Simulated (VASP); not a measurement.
## CaHN in VASP 6.6.1, single-point calculation

INCAR

```
EDIFF = 1E-7
NBANDS = 15
GGA = PE
LWAVE = .FALSE.
LCHARG = .FALSE.
NSW = 0
ISMEAR = -1
ENCUT = 520
SIGMA = 0.02
ISIF = 2
PREC = Accurate
IVDW = 21
IBRION = -1
LREAL = .FALSE.
LASPH = .TRUE.
NELM = 120
```

KPOINTS

```
KPOINTS created by Atomic Simulation Environment
0
Gamma
10 10 10
0 0 0
```

POSCAR

```
Ca H  N
 1.0000000000000000
    -1.7980553293999999    1.7980553293999999    2.8289453934000002
     1.7980553293999999   -1.7980553293999999    2.8289453934000002
     1.7244352757999999    1.7244352757999999   -2.8289453934000002
 Ca  H   N
   1   1   1
Cartesian
  0.0000000000000000 -0.0000000000000000  0.2968169004860164
 -0.0000000000000001  0.0000000000000001  3.6190420255824658
 -0.0000000000000000  0.0000000000000000  2.5907211366423040
```

The recommended PBE PAW datasets give the neutral cell 16 valence electrons.

Command

```
mpirun -np 1 vasp_std
```

OSZICAR

```
N       E                     dE             d eps       ncg     rms          rms(c)
DAV:   1     0.104933345880E+03    0.10493E+03   -0.74448E+03  5130   0.102E+03
DAV:   2    -0.122141401301E+02   -0.11715E+03   -0.10973E+03  6378   0.278E+02
DAV:   3    -0.180648086089E+02   -0.58507E+01   -0.57994E+01  6905   0.588E+01
DAV:   4    -0.183841414487E+02   -0.31933E+00   -0.31919E+00  7096   0.115E+01
DAV:   5    -0.183864842217E+02   -0.23428E-02   -0.23427E-02  6658   0.116E+00    0.947E+00
DAV:   6    -0.159261443361E+02    0.24603E+01   -0.71227E+00  6320   0.187E+01    0.385E+00
DAV:   7    -0.158729692443E+02    0.53175E-01   -0.45130E-01  5312   0.627E+00    0.236E+00
DAV:   8    -0.158576587463E+02    0.15310E-01   -0.12287E-01  6586   0.302E+00    0.814E-01
DAV:   9    -0.158514855688E+02    0.61732E-02   -0.14667E-02  6159   0.902E-01    0.284E-01
DAV:  10    -0.158520805729E+02   -0.59500E-03   -0.16562E-03  6019   0.291E-01    0.427E-02
DAV:  11    -0.158521240260E+02   -0.43453E-04   -0.26872E-04  6341   0.117E-01    0.236E-02
DAV:  12    -0.158521240460E+02   -0.20064E-07   -0.39742E-05  5879   0.567E-02    0.578E-03
DAV:  13    -0.158521240300E+02    0.16006E-07   -0.44739E-06  6215   0.184E-02    0.392E-03
DAV:  14    -0.158521241921E+02   -0.16202E-06   -0.39948E-07  6222   0.559E-03    0.968E-04
DAV:  15    -0.158521242057E+02   -0.13619E-07   -0.59454E-08  3881   0.202E-03
   1 F= -.16162549E+02 E0= -.16162549E+02  d E =-.404968E-12
```

Standard output (part)

```
POSCAR found type information on POSCAR CaH N
 POSCAR found :  3 types and       3 ions
 LDA part: xc-table for (Slater+PW92), standard interpolation
 POSCAR, INCAR and KPOINTS ok, starting setup
 WAVECAR not read
 entering main loop
 augmentation electrons   16.0327374041491
 total        electrons   16.0327374041491
 augmentation electrons   15.1655886501326
 total        electrons   15.1655886501326
 augmentation electrons   2.88692704792269
 soft         electrons   13.1458100674067
 total        electrons   16.0327371153294
 Hirshfeld-I algorithm:
 translations:           2           2           3
 H-I iteration:           1
 atom:           1   1.14499620028041       0.156800695879788
 atom:           2  0.122779057529749       1.953772556708047E-003
 atom:           3  -1.26777525781016      -0.158754468436496
 H-I iteration:           2
 atom:           1   1.28124018997343       0.136243989693016
 atom:           2  0.124739694824536       1.960637294787348E-003
 atom:           3  -1.40597988479797      -0.138204626987803
 H-I iteration:           3
 atom:           1   1.40021433087624       0.118974140902815
 atom:           2  0.126623895458154       1.884200633617772E-003
 atom:           3  -1.52683822633440      -0.120858341536433
 H-I iteration:           4
 atom:           1   1.50475822074750       0.104543889871255
 atom:           2  0.128331305851599       1.707410393444464E-003
 atom:           3  -1.63308952659910      -0.106251300264699
...
```

From OUTCAR

```
k-points           NKPTS =    171   k-points in BZ     NKDIM =    171   number of bands    NBANDS=     15

   NELECT =      16.0000    total number of electrons

   dimension x,y,z NGX =    28 NGY =   28 NGZ =   28
   dimension x,y,z NGXF=    56 NGYF=   56 NGZF=   56

  energy-cutoff  :      520.00
  volume of cell :       35.09
      direct lattice vectors                 reciprocal lattice vectors
    -1.798055329  1.798055329  2.828945393     0.005935895  0.284014101  0.176744309
     1.798055329 -1.798055329  2.828945393     0.284014101  0.005935895  0.176744309
     1.724435276  1.724435276 -2.828945393     0.289949995  0.289949995  0.000000000

 k-points in reciprocal lattice and weights: KPOINTS created by Atomic Simulation Env
   0.00000000  0.00000000  0.00000000       0.001
   0.10000000  0.00000000  0.00000000       0.008
   0.20000000  0.00000000  0.00000000       0.008
   0.30000000  0.00000000  0.00000000       0.008
   0.40000000  0.00000000  0.00000000       0.008
   0.50000000  0.00000000  0.00000000       0.004
   0.10000000  0.10000000  0.00000000       0.004
   0.20000000  0.10000000  0.00000000       0.008
   ...

 E-fermi :   3.1766

 k-point     1 :       0.0000    0.0000    0.0000
  band No.  band energies     occupation
      1     -36.2927      2.00000
      2     -17.3149      2.00000
      3     -17.1738      2.00000
      4     -17.1616      2.00000
      5     -11.5791      2.00000
      6      -0.9737      2.00000
      7       2.6814      2.00000
      8       2.7367      2.00000
      9       4.9747      0.00000
     10       7.1200      0.00000
     11       8.1453      0.00000
     12       8.1877      0.00000
     13       8.2512      0.00000
     14       9.2205      0.00000
     15      14.8674      0.00000

 k-point     2 :       0.1000    0.0000    0.0000
  band No.  band energies     occupation
      1     -36.2887      2.00000
      2     -17.3335      2.00000
      3     -17.2072      2.00000
      4     -17.1678      2.00000
      5     -11.4959      2.00000
      6      -1.0916      2.00000
      7       2.3648      2.00000
      8       2.6256      2.00000
      9       5.3844      0.00000
     10       7.1743      0.00000
     11       7.8198      0.00000
     12       8.1192      0.00000
     13       8.8157      0.00000
     14       9.6031      0.00000
     15      15.1551      0.00000

 k-point     3 :       0.2000    0.0000    0.0000
  band No.  band energies     occupation
      1     -36.2784      2.00000
      2     -17.4141      2.00000
      3     -17.2714      2.00000
      4     -17.1697      2.00000
      5     -11.2807      2.00000
      6      -1.3967      2.00000
      7       1.7379      2.00000
      8       2.4048      2.00000
      9       6.1068      0.00000
     10       7.3317      0.00000
     11       8.0031      0.00000
     12       8.1900      0.00000
     13       9.5220      0.00000
     14      10.2902      0.00000
     15      15.2927      0.00000

 ...

  Total       0.11301     0.11301     0.27345     0.48233     0.00000     0.00000
  in kB       5.16043     5.16043    12.48711    22.02509     0.00000     0.00000
  external pressure =        7.60 kB  Pullay stress =        0.00 kB

 POSITION                                       TOTAL-FORCE (eV/Angst)
 -----------------------------------------------------------------------------------
      0.00000      0.00000      0.29682        -0.000000     -0.000000      0.053568
      0.00000      0.00000      3.61904        -0.000000     -0.000000      0.254659
      0.00000      0.00000      2.59072         0.000000      0.000000     -0.308227
 -----------------------------------------------------------------------------------
    total drift:                               -0.000000     -0.000000     -0.000078

  FREE ENERGIE OF THE ION-ELECTRON SYSTEM (eV)
  ---------------------------------------------------
  free  energy   TOTEN  =       -16.1625494900 eV

  energy  without entropy=      -16.1625494900  energy(sigma->0) =      -16.16254949
```

It converged. Results: gap between bands v and c on the k mesh 2.24 eV; least direct gap on the k mesh 2.24 eV; pressure 0.8 GPa; largest force 0.31 eV/Å. Band v is the last that the valence electrons fill when counted band by band, and c is the next.

On sound settings PBE gives a gap of 2.24 eV on its mesh and a pressure of 2.4 GPa for the intended cell.

The run took about 1.7 min on one core of a shared host (Intel Xeon Platinum 8488C) and held 0.24 GiB at most.
